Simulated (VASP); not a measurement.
# Si: relaxation of the cell

Si, Fd-3m (no. 227), 2 atoms in the cell. PBE; PAW potentials Si (PBE set).

## Input

INCAR.step1:
```
SYSTEM = Si
PREC = Accurate
ENCUT = 440
EDIFF = 1E-8
ISMEAR = 0
SIGMA = 0.02
LREAL = .False.
LASPH = .True.
ALGO = Normal
NELM = 120
LWAVE = .False.
LCHARG = .False.
GGA = PE
IBRION = 2
ISIF = 3
NSW = 60
EDIFFG = -0.005
KPAR = 8
```

INCAR.step2, as INCAR.step1 but for:
```
- IBRION = 2
- EDIFFG = -0.005
+ IBRION = 1
+ EDIFFG = -0.001
```

KPOINTS:
```
k-points
0
Gamma
  10 10 10
```

POSCAR.step1:
```
Si
1.0
    0.0000000000      2.7218511865      2.7218511865
    2.7218511865      0.0000000000      2.7218511865
    2.7218511865      2.7218511865      0.0000000000
Si
2
Direct
    0.5000000000      0.5000000000      0.5000000000
    0.7500000000      0.7500000000      0.7500000000
```

Commands:
```
cat potpaw_PBE.64/Si/POTCAR > POTCAR
cp INCAR.step1 INCAR
cp POSCAR.step1 POSCAR
mpirun -np 8 vasp_std > vasp.out
cp CONTCAR POSCAR
cp INCAR.step2 INCAR
mpirun -np 8 vasp_std > vasp.out
```

## Result

- Volume (A^3): 40.882
- Pressure left (GPa): 0.01
- Ionic steps: 4
- SCF steps in all: 43

Ionic steps:

| Step | Energy (eV) | Volume (A^3/atom) | Pressure (GPa) | SCF steps |
|---|---|---|---|---|
| 1 | -10.84705 | 20.1648 | 1.25 | 14 |
| 2 | -10.84824 | 20.6287 | -0.79 | 8 |
| 3 | -10.84918 | 20.4411 | 0.01 | 7 |
| 4 | -10.84922 | 20.4411 | 0.01 | 14 |

The volume after each pass is 20.4411, 20.4411 A^3/atom.

VASP 6.6.1 took 7.9 s on 8 cores (Intel Xeon Platinum 8488C (Sapphire Rapids)), a shared host.
